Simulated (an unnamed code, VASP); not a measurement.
# Zn3P2 (P4_2/nmc) in two plane-wave programs, part 2 of 2

Wanted: the spread between two codes on one cell, functional and k mesh. Of the first pair: The structure shown is the start of the unnamed-code relaxation below; VASP solves that cell, so the two are compared at the walk's first step.

VASP 6.6.1 and the unnamed code.

So far. Step 3 (VASP: single point, r2SCAN, start cell, pair 1): The run ends at a pressure of -0.19 GPa, with forces up to 0.022 eV/Å.

## 4. Side by side

Known differences besides the potentials themselves: VASP keeps PBE cores, the unnamed code makes them for the functional; the cutoff is 500 eV in the unnamed code and 440 eV in VASP (PREC = Accurate, projectors in real space). Total energies have different zeros and are not compared.

The largest component of a force difference here is 20 meV/Å.

## 5. The unnamed code: relaxation, r2SCAN

This run makes the geometry at which the two programs are then compared.

The structure compared here is the end of the unnamed-code relaxation.

This is the run of step 2 again, met here at its other cell.

## 6. VASP: single point, r2SCAN, relaxed cell, pair 2

The same cell, functional, mesh and smearing now go to VASP, with its own data sets.

INCAR

```
SYSTEM = Zn3P2
PREC = Accurate
ENCUT = 550
EDIFF = 1E-06
NELM = 120
ISMEAR = -1
SIGMA = 0.01
LREAL = Auto
ALGO = Normal
METAGGA = R2SCAN
LASPH = .TRUE.
NBANDS = 216
LORBIT = 11
LWAVE = .FALSE.
LCHARG = .FALSE.
ISIF = 2
GGA_COMPAT = .FALSE.
EFERMI = MIDGAP
LMIXTAU = .TRUE.
KPAR = 4
```

POSCAR

```
Zn3P2
1.0
    8.0315322304      0.0000000000      0.0000000000
    0.0000000000      8.0315322304      0.0000000000
    0.0000000000      0.0000000000     11.3334921863
Zn P
24 16
Direct
    0.5000000000      0.7172253829      0.6065882943
    0.7827746171      0.0000000000      0.1065882943
    0.2172253829      0.0000000000      0.1065882943
    0.0000000000      0.7827746171      0.8934117057
    0.0000000000      0.2172253829      0.8934117057
    0.5000000000      0.2827746171      0.6065882943
    0.7172253829      0.5000000000      0.3934117057
    0.2827746171      0.5000000000      0.3934117057
    0.5000000000      0.7828421648      0.8850094944
    0.7171578352      0.0000000000      0.3850094944
    0.2828421648      0.0000000000      0.3850094944
    0.0000000000      0.7171578352      0.6149905056
    0.0000000000      0.2828421648      0.6149905056
    0.5000000000      0.2171578352      0.8850094944
    0.7828421648      0.5000000000      0.1149905056
    0.2171578352      0.5000000000      0.1149905056
    0.5000000000      0.7468300829      0.1474655377
    0.7531699171      0.0000000000      0.6474655377
    0.2468300829      0.0000000000      0.6474655377
    0.0000000000      0.7531699171      0.3525344623
    0.0000000000      0.2468300829      0.3525344623
    0.5000000000      0.2531699171      0.1474655377
    0.7468300829      0.5000000000      0.8525344623
    0.2531699171      0.5000000000      0.8525344623
    0.5000000000      0.5000000000      0.7463953611
    0.0000000000      0.0000000000      0.2463953611
    0.0000000000      0.0000000000      0.7536046389
    0.5000000000      0.5000000000      0.2536046389
    0.5000000000      0.0000000000      0.7457022379
    0.5000000000      0.0000000000      0.2457022379
    0.0000000000      0.5000000000      0.7542977621
    0.0000000000      0.5000000000      0.2542977621
    0.7540760763      0.7540760763      0.5000000000
    0.7459239237      0.2540760763      0.0000000000
    0.2540760763      0.7459239237      0.0000000000
    0.2459239237      0.2459239237      0.5000000000
    0.7459239237      0.7459239237      0.0000000000
    0.7540760763      0.2459239237      0.5000000000
    0.2459239237      0.7540760763      0.5000000000
    0.2540760763      0.2540760763      0.0000000000
```

KPOINTS

```
Automatic mesh
0
Gamma
4 4 3
0 0 0
```

The projector-augmented-wave data sets are Zn and P (PBE family, release 64).

Run with:

```bash
$ mpirun -np 4 vasp_std
```

Numbers of over 12 decimals in the logs are rounded to 6 here.

What it wrote:

```text
[banner, memory and clock lines left out]
running    4 mpi-ranks, on    1 nodes
[...]
[... a notice as in an earlier step ...]

 LDA part: xc-table for (None), standard interpolation
 POSCAR, INCAR and KPOINTS ok, starting setup
[...]
entering main loop
       N       E                     dE             d eps       ncg     rms          rms(c)
DAV:   1     0.333555717633E+04    0.33356E+04   -0.17017E+05  5184   0.234E+03
DAV:   2     0.228030472468E+03   -0.31075E+04   -0.30176E+04  5184   0.587E+02
DAV:   3    -0.366769578502E+03   -0.59480E+03   -0.55979E+03  5280   0.211E+02
DAV:   4    -0.422996826833E+03   -0.56227E+02   -0.55031E+02  5864   0.625E+01
[...]
DAV:  19    -0.368157530941E+03   -0.40924E-04   -0.57874E-05  6832   0.315E-02    0.935E-03
DAV:  20    -0.368157532259E+03   -0.13188E-05   -0.11372E-05  5608   0.105E-02    0.758E-03
DAV:  21    -0.368157532571E+03   -0.31156E-06   -0.24497E-06  3744   0.518E-03
   1 F= -.36815753E+03 E0= -.36815753E+03  d E =-.624010E-16
```

OUTCAR, selected parts (step 6):

```text
  Total        0.1702526      0.1702526     -0.1161649      0.0000000      0.0000000     -0.0000000
  in kB        0.3731159      0.3731159     -0.2545805      0.0000000      0.0000000     -0.0000000
  external PRESSURE =       0.1638838 kB  Pullay stress =       0.0000000 kB

 POSITION                                       TOTAL-FORCE (eV/Angst)
 -----------------------------------------------------------------------------------
      4.01577      5.76042      6.87476         0.000000     -0.004580     -0.005975
      6.28688      0.00000      1.20802         0.004580     -0.000000     -0.005975
      1.74465      0.00000      1.20802        -0.004580     -0.000000     -0.005975
      0.00000      6.28688     10.12547         0.000000      0.004580      0.005975
      0.00000      1.74465     10.12547         0.000000     -0.004580      0.005975
      4.01577      2.27111      6.87476         0.000000      0.004580     -0.005975
      5.76042      4.01577      4.45873        -0.004580     -0.000000      0.005975
      2.27111      4.01577      4.45873         0.004580     -0.000000      0.005975
      4.01577      6.28742     10.03025         0.000000      0.010249     -0.005455
      5.75988      0.00000      4.36350        -0.010249     -0.000000     -0.005455
      2.27166      0.00000      4.36350         0.010249     -0.000000     -0.005455
      0.00000      5.75988      6.96999         0.000000     -0.010249      0.005455
      0.00000      2.27166      6.96999        -0.000000      0.010249      0.005455
      4.01577      1.74411     10.03025         0.000000     -0.010249     -0.005455
[...]
-----------------------------------------------------------------------------------
    total drift:                                0.000000     -0.000000      0.000000

  FREE ENERGIE OF THE ION-ELECTRON SYSTEM (eV)
  ---------------------------------------------------
  free  energy   TOTEN  =      -368.1575325710 eV

  energy  without entropy=     -368.1575325710  energy(sigma->0) =     -368.15753257

[... 1 part as in an earlier step ...]

[... 2 further parts left out ...]
[key lines of the parts left out:]
E-fermi :   3.6928
```

The run ends at a pressure of 0.02 GPa, with forces up to 0.019 eV/Å.

## 7. Differences

What differs besides the data sets and the points named for the pairs above, as far as they apply: the cutoff is 500 eV in the unnamed code and 550 eV in VASP (PREC = Accurate, projectors in real space); the unnamed code's pressure holds a Pulay correction, VASP's none. Total energies have different zeros and are not compared.

The two programs side by side:

```csv
quantity,unnamed code,VASP,difference
pressure (GPa),-0.01,0.02,-0.03
gap on the k mesh (eV),0.674,0.685,-0.011
```

The largest component of a force difference here is 11 meV/Å. A gap on the mesh is an upper bound, since the band edges may lie between its points.

## 8. Results

```yaml
r_m_s_force_difference_single_point_r2scan_start_cell_pair_1: 11 meV/Å
difference_in_gap_on_the_k_mesh_single_point_r2scan_relaxed_cell_pair_2: -0.011 eV
```

The r.m.s. force difference is 11 meV/Å (single point, r2SCAN, start cell, pair 1), within the 12 meV/Å picked in this series as the mark of a large difference. Such differences can come from data sets, numerical settings and the points named under the comparisons, not from the functional's error against experiment.

[Lines on the potential files, build, host, timing and source positions are cut from VASP's logs without a mark.]

[Logs are printed without paths, hosts, clocks, repeated set-up lines and the standing remarks that a program may print on its own settings, such as how far it seeks lower states.]

[Hosts, paths, dates, database ids (printed as entryN), source tags and the programs' standing remarks are cut or masked in the printed files.]

[VASP runs that did not converge can be left out without a line of their own.]
